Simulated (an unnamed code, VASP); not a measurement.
# RbCaH3: VASP beside the unnamed code

Aim: how closely do two programs agree when they are given the same cell, functional and k mesh? The cell is taken from a series of runs on this material, whose earlier steps may have relaxed, scaled, displaced or heated it; both programs get it as it stands.

Calculated with the unnamed code; plane waves, with VASP 6.6.1 beside it; LDA.

### Step 1. The structure

The structure is cubic, space group Pm-3m (No. 221). Conventional cell: a = 4.400 Å, b = 4.400 Å, c = 4.400 Å, α = 90.00°, β = 90.00°, γ = 90.00°. Nearest to Rb lie 12 H at 3.11 Å. Nearest to Ca lie 6 H at 2.20 Å. H has 2 Ca at 2.20 Å and 8 H at 3.11 Å and 4 Rb at 3.11 Å nearest. Farther neighbours are not listed.

Structure file:

```xyz
5
Lattice="4.3999 0.0000 0.0000 0.0000 4.3999 0.0000 0.0000 0.0000 4.3999" Properties=species:S:1:pos:R:3 pbc="T T T"
Rb    0.0000    0.0000    0.0000
Ca    2.2000    2.2000    2.2000
H     0.0000    2.2000    2.2000
H     2.2000    0.0000    2.2000
H     2.2000    2.2000    0.0000
```

### Step 2. VASP: zone-centre phonons, LDA

Second derivatives magnify differences that forces hide, and they need a tight electronic threshold.

Lines of VASP's logs that name or quote its potential files are left out.

Input file INCAR:

```
SYSTEM = RbCaH3
PREC = Accurate
ENCUT = 500
EDIFF = 1E-08
NELM = 120
ISMEAR = 0
SIGMA = 0.01
LREAL = .FALSE.
ALGO = Normal
GGA = PW92
NBANDS = 17
LORBIT = 11
LWAVE = .FALSE.
LCHARG = .FALSE.
ISIF = 2
IBRION = 8
LEPSILON = .TRUE.
LASPH = .TRUE.
GGA_COMPAT = .FALSE.
EFERMI = MIDGAP
KPAR = 2
```

Input file POSCAR:

```
RbCaH3
1.0
    4.3999138084      0.0000000000      0.0000000000
    0.0000000000      4.3999138084      0.0000000000
    0.0000000000      0.0000000000      4.3999138084
Rb Ca H
1 1 3
Direct
    0.0000000000      0.0000000000      0.0000000000
    0.5000000000      0.5000000000      0.5000000000
    0.0000000000      0.5000000000      0.5000000000
    0.5000000000      0.0000000000      0.5000000000
    0.5000000000      0.5000000000      0.0000000000
```

Input file KPOINTS:

```
Automatic mesh
0
Gamma
4 4 4
0 0 0
```

The projector-augmented-wave data sets are Rb_sv, Ca_sv and H (LDA family, release 64).

Run with:

```sh
> mpirun -np 2 vasp_std
```

The program printed:

```text
[banner, memory and clock lines left out]
running    2 mpi-ranks, on    1 nodes
 distrk:  each k-point on    1 cores,    2 groups
 distr:  one band on    1 cores,    1 groups

 POSCAR found type information on POSCAR RbCaH
 POSCAR found :  3 types and       5 ions
|                                                                             |
|               ----> ADVICE to this user running VASP <----                  |
|                                                                             |
|     You enforced a specific xc type in the INCAR file but a different       |
|     [... a line on the potential file left out ...]
|     I HOPE YOU KNOW WHAT YOU ARE DOING!                                     |
|                                                                             |

 LDA part: xc-table for (Slater(with rela. corr.)+PW92), standard interpolation
 POSCAR, INCAR and KPOINTS ok, starting setup
 FFT: planning ... GRIDC
 FFT: planning ... GRID_SOFT
 FFT: planning ... GRID
 WAVECAR not read
 entering main loop
       N       E                     dE             d eps       ncg     rms          rms(c)
DAV:   1     0.135278539607E+03    0.13528E+03   -0.10476E+04   340   0.115E+03
DAV:   2    -0.926656570670E+01   -0.14455E+03   -0.14158E+03   438   0.274E+02
DAV:   3    -0.174123934399E+02   -0.81458E+01   -0.81298E+01   644   0.566E+01
DAV:   4    -0.175332098516E+02   -0.12082E+00   -0.12075E+00   423   0.646E+00
DAV:   5    -0.175380116809E+02   -0.48018E-02   -0.48018E-02   563   0.783E-01    0.690E+00
DAV:   6    -0.162712599977E+02    0.12668E+01   -0.13151E+00   351   0.438E+00    0.379E+00
DAV:   7    -0.158556863529E+02    0.41557E+00   -0.16345E+00   386   0.453E+00    0.130E+00
DAV:   8    -0.158609946390E+02   -0.53083E-02   -0.13036E-01   439   0.183E+00    0.261E-01
DAV:   9    -0.158581265937E+02    0.28680E-02   -0.12117E-02   410   0.504E-01    0.682E-02
DAV:  10    -0.158581407507E+02   -0.14157E-04   -0.84983E-04   492   0.168E-01    0.260E-02
DAV:  11    -0.158581389168E+02    0.18339E-05   -0.31100E-05   453   0.304E-02    0.180E-02
DAV:  12    -0.158581386998E+02    0.21699E-06   -0.77538E-06   491   0.275E-02    0.455E-03
DAV:  13    -0.158581385220E+02    0.17780E-06   -0.10606E-06   489   0.731E-03    0.256E-03
DAV:  14    -0.158581385053E+02    0.16707E-07   -0.32309E-07   443   0.443E-03    0.761E-04
DAV:  15    -0.158581384927E+02    0.12613E-07   -0.83573E-08   426   0.187E-03    0.117E-04
DAV:  16    -0.158581384929E+02   -0.16985E-09   -0.17040E-09   220   0.248E-04
   1 F= -.15858138E+02 E0= -.15858138E+02  d E =0.000000E+00
 Linear response reoptimize wavefunctions to high precision
DAV:   1    -0.158581384928E+02    0.35470E-10   -0.43514E-10   273   0.158E-04
 Linear response G [H, r] |phi>, progress :
  Direction:   1
       N       E                     dE             d eps       ncg     rms
RMM:   1    -0.680688194585E+02   -0.68069E+02    0.10929E+03   512   0.174E+02
RMM:   2    -0.792662826712E+02   -0.11197E+02   -0.27985E+01   614   0.271E+01
RMM:   3    -0.802196742381E+02   -0.95339E+00   -0.59548E+00   745   0.836E+00
RMM:   4    -0.804582569239E+02   -0.23858E+00   -0.12653E+00   775   0.296E+00
RMM:   5    -0.804987289699E+02   -0.40472E-01   -0.30223E-01   784   0.138E+00
RMM:   6    -0.805075273189E+02   -0.87983E-02   -0.95431E-02   800   0.713E-01
RMM:   7    -0.805098780989E+02   -0.23508E-02   -0.52600E-02   812   0.382E-01
RMM:   8    -0.805105493594E+02   -0.67126E-03    0.23479E-03   791   0.188E-01
RMM:   9    -0.805108485884E+02   -0.29923E-03   -0.10128E-02   790   0.107E-01
RMM:  10    -0.805109769332E+02   -0.12834E-03    0.79989E-03   787   0.603E-02
RMM:  11    -0.805110120469E+02   -0.35114E-04   -0.32476E-03   779   0.375E-02
RMM:  12    -0.805110300595E+02   -0.18013E-04    0.28339E-03   771   0.219E-02
RMM:  13    -0.805110337825E+02   -0.37230E-05   -0.19863E-03   740   0.136E-02
RMM:  14    -0.805110356658E+02   -0.18833E-05    0.22779E-04   734   0.877E-03
[...]
RMM:  18    -0.805110369701E+02   -0.12827E-06    0.18312E-04   682   0.282E-03
RMM:  19    -0.805110370517E+02   -0.81627E-07   -0.90020E-05   688   0.241E-03
RMM:  20    -0.805110370392E+02    0.12533E-07    0.15050E-04   691   0.213E-03
RMM:  21    -0.805110370191E+02    0.20070E-07   -0.19919E-05   671   0.196E-03
RMM:  22    -0.805110370727E+02   -0.53581E-07   -0.13542E-04   662   0.185E-03
RMM:  23    -0.805110370195E+02    0.53191E-07   -0.60207E-06   652   0.176E-03
RMM:  24    -0.805110370445E+02   -0.24971E-07   -0.10829E-04   651   0.171E-03
RMM:  25    -0.805110369998E+02    0.44642E-07   -0.33568E-05   647   0.167E-03
[...]
RMM:   6    -0.643723502174E+00   -0.11346E-02   -0.11783E-03  1368   0.138E-01    0.277E-02
RMM:   7    -0.644373203400E+00   -0.64970E-03   -0.11907E-04  1315   0.603E-02    0.817E-03
RMM:   8    -0.644487552388E+00   -0.11435E-03    0.11585E-05  1332   0.317E-02    0.199E-03
RMM:   9    -0.644527870760E+00   -0.40318E-04   -0.12799E-04  1413   0.153E-02    0.130E-03
RMM:  10    -0.644535233756E+00   -0.73630E-05    0.46216E-05  1401   0.839E-03    0.111E-03
RMM:  11    -0.644544449451E+00   -0.92157E-05   -0.42047E-05  1334   0.589E-03    0.540E-04
RMM:  12    -0.644540758756E+00    0.36907E-05    0.24180E-05  1351   0.336E-03    0.143E-04
[...]
RMM:   8    -0.233318724457E+00   -0.53839E-06   -0.34835E-06  1346   0.215E-03    0.364E-04
RMM:   9    -0.233319422404E+00   -0.69795E-06   -0.11948E-06  1374   0.128E-03    0.198E-04
RMM:  10    -0.233319699071E+00   -0.27667E-06   -0.14209E-06  1444   0.763E-04    0.154E-04
RMM:  11    -0.233319930362E+00   -0.23129E-06    0.29069E-08  1343   0.551E-04    0.384E-05
RMM:  12    -0.233319982095E+00   -0.51733E-07   -0.64082E-07  1450   0.321E-04    0.413E-05
RMM:  13    -0.233320061630E+00   -0.79536E-07   -0.28471E-07  1408   0.240E-04    0.239E-05
RMM:  14    -0.233320137161E+00   -0.75531E-07   -0.11862E-07  1358   0.168E-04    0.114E-05
RMM:  15    -0.233320120724E+00    0.16438E-07   -0.19212E-07  1304   0.117E-04    0.646E-06
RMM:  16    -0.233320121630E+00   -0.90639E-09   -0.11754E-08  1222   0.888E-05    0.679E-06
 first order change of Fermi-energy  -0.46979E-04
 force on displaced ion       1 direction 1 :  -1.250   0.000   0.000
 Born effective charge ion    1 direction 1 :   1.088   0.000   0.000
 Linear response progress:
  Degree of freedom:   2/  4
       N       E                     dE             d eps       ncg     rms          rms(c)
RMM:   1    -0.460023769100E+00   -0.46002E+00    0.17983E+00   734   0.104E+01
RMM:   2    -0.409837291324E+00    0.50186E-01   -0.10434E-01  1011   0.187E+00    0.185E-01
RMM:   3    -0.410964502340E+00   -0.11272E-02   -0.16191E-02  1162   0.525E-01    0.136E-01
RMM:   4    -0.411151294849E+00   -0.18679E-03   -0.24930E-03  1258   0.216E-01    0.585E-02
RMM:   5    -0.411084430317E+00    0.66865E-04   -0.49631E-04  1236   0.844E-02    0.134E-02
RMM:   6    -0.411034671044E+00    0.49759E-04   -0.13750E-04  1335   0.366E-02    0.281E-03
RMM:   7    -0.411018898377E+00    0.15773E-04   -0.64367E-05  1305   0.185E-02    0.967E-04
RMM:   8    -0.411012107266E+00    0.67911E-05   -0.44928E-05  1390   0.114E-02    0.333E-04
RMM:   9    -0.411009461867E+00    0.26454E-05   -0.32496E-05  1388   0.752E-03    0.146E-04
RMM:  10    -0.411011528367E+00   -0.20665E-05   -0.25542E-05  1358   0.550E-03    0.182E-04
RMM:  11    -0.411010906647E+00    0.62172E-06   -0.25745E-05  1355   0.429E-03    0.950E-05
RMM:  12    -0.411011663563E+00   -0.75692E-06   -0.19735E-05  1422   0.344E-03    0.122E-04
RMM:  13    -0.411009804534E+00    0.18590E-05   -0.16231E-05  1254   0.297E-03    0.488E-04
RMM:  14    -0.411012562554E+00   -0.27580E-05   -0.12710E-05  1188   0.262E-03    0.290E-04
RMM:  15    -0.411014441857E+00   -0.18793E-05   -0.94239E-06  1312   0.202E-03    0.954E-05
RMM:  16    -0.411014950654E+00   -0.50880E-06   -0.10164E-05  1249   0.172E-03    0.133E-04
RMM:  17    -0.411014930769E+00    0.19885E-07   -0.70992E-06  1374   0.123E-03    0.183E-04
RMM:  18    -0.411014867912E+00    0.62857E-07   -0.60598E-06  1273   0.104E-03    0.219E-04
RMM:  19    -0.411014846396E+00    0.21517E-07   -0.47110E-06  1284   0.891E-04    0.241E-04
RMM:  20    -0.411014857215E+00   -0.10820E-07   -0.35696E-06  1385   0.637E-04    0.262E-04
RMM:  21    -0.411014879383E+00   -0.22167E-07   -0.28788E-06  1379   0.497E-04    0.278E-04
RMM:  22    -0.411014922536E+00   -0.43153E-07   -0.22583E-06  1344   0.383E-04    0.282E-04
 first order change of Fermi-energy   0.24048E-04
 force on displaced ion       2 direction 1 :  -6.352   0.000  -0.000
 Born effective charge ion    2 direction 1 :   1.744   0.000   0.000
 Linear response progress:
  Degree of freedom:   3/  4
       N       E                     dE             d eps       ncg     rms          rms(c)
RMM:   1    -0.160980263806E-01   -0.16098E-01   -0.40844E-05  1109   0.472E-01
RMM:   2    -0.162988498281E-01   -0.20082E-03   -0.83876E-04  1230   0.732E-02    0.986E-02
RMM:   3    -0.166119307423E-01   -0.31308E-03   -0.27814E-04   989   0.590E-02    0.554E-02
RMM:   4    -0.173004987178E-01   -0.68857E-03   -0.16543E-04  1023   0.512E-02    0.645E-03
RMM:   5    -0.173765097604E-01   -0.76011E-04   -0.15414E-05  1149   0.183E-02    0.164E-03
RMM:   6    -0.173785944745E-01   -0.20847E-05   -0.23193E-06  1232   0.609E-03    0.610E-04
RMM:   7    -0.173821963323E-01   -0.36019E-05   -0.37452E-07  1293   0.228E-03    0.283E-04
RMM:   8    -0.173823970789E-01   -0.20075E-06   -0.87967E-08  1264   0.881E-04    0.714E-05
RMM:   9    -0.173825236078E-01   -0.12653E-06   -0.78674E-08  1295   0.420E-04    0.280E-05
RMM:  10    -0.173825688643E-01   -0.45257E-07   -0.69787E-08  1374   0.190E-04    0.122E-05
RMM:  11    -0.173825313353E-01    0.37529E-07   -0.20876E-08  1337   0.939E-05    0.193E-05
RMM:  12    -0.173825468201E-01   -0.15485E-07   -0.21945E-08  1307   0.532E-05    0.218E-06
RMM:  13    -0.173825463309E-01    0.48920E-09   -0.83234E-09  1343   0.287E-05    0.696E-06
 first order change of Fermi-energy   0.30250E-04
 force on displaced ion       3 direction 1 :  -5.309   0.000   0.000
 Born effective charge ion    3 direction 1 :  -1.071   0.000   0.000
 Linear response progress:
  Degree of freedom:   4/  4
       N       E                     dE             d eps       ncg     rms          rms(c)
RMM:   1    -0.161225406496E-01   -0.16123E-01   -0.95917E-03  1626   0.328E-01
RMM:   2    -0.159867890575E-01    0.13575E-03   -0.36195E-04  1796   0.661E-02    0.892E-02
RMM:   3    -0.162743040344E-01   -0.28751E-03   -0.14800E-04  1471   0.418E-02    0.502E-02
RMM:   4    -0.169562461284E-01   -0.68194E-03   -0.17771E-04  1568   0.457E-02    0.377E-03
RMM:   5    -0.169857537328E-01   -0.29508E-04   -0.86523E-06  1848   0.123E-02    0.118E-03
RMM:   6    -0.169866597752E-01   -0.90604E-06   -0.17953E-06  1911   0.399E-03    0.531E-04
RMM:   7    -0.169864219706E-01    0.23780E-06   -0.32451E-07  1985   0.152E-03    0.190E-04
RMM:   8    -0.169867605771E-01   -0.33861E-06   -0.64199E-07  2062   0.599E-04    0.716E-05
RMM:   9    -0.169864816043E-01    0.27897E-06    0.45128E-07  2045   0.277E-04    0.209E-05
RMM:  10    -0.169865468669E-01   -0.65263E-07   -0.33846E-07  2102   0.140E-04    0.604E-06
RMM:  11    -0.169865484568E-01   -0.15899E-08    0.20522E-07  2140   0.761E-05    0.525E-06
RMM:  12    -0.169865391623E-01    0.92945E-08   -0.14203E-07  2045   0.433E-05    0.242E-06
RMM:  13    -0.169865379671E-01    0.11952E-08    0.92215E-08  2013   0.275E-05    0.433E-06
 first order change of Fermi-energy  -0.12951E-03
 force on displaced ion       3 direction 2 :   0.000  -0.512   0.000
 Born effective charge ion    3 direction 2 :   0.000  -0.885   0.000
 Born effective charges drift removed
 Linear response finished
```

Hardware: 2 MPI ranks of Intel Xeon Platinum 8259CL at 2.50GHz (Skylake/Cascade Lake), shared host.

[end of part 1 of 3]

[Lines on the potential files, build, host, timing and source positions are cut from VASP's logs without a mark.]

[Logs are printed without paths, hosts, clocks, repeated set-up lines and the standing remarks that a program may print on its own settings, such as how far it seeks lower states.]

[Hosts, paths, dates, database ids (printed as entryN), source tags and the programs' standing remarks are cut or masked in the printed files.]

[VASP runs that did not converge can be left out without a line of their own.]
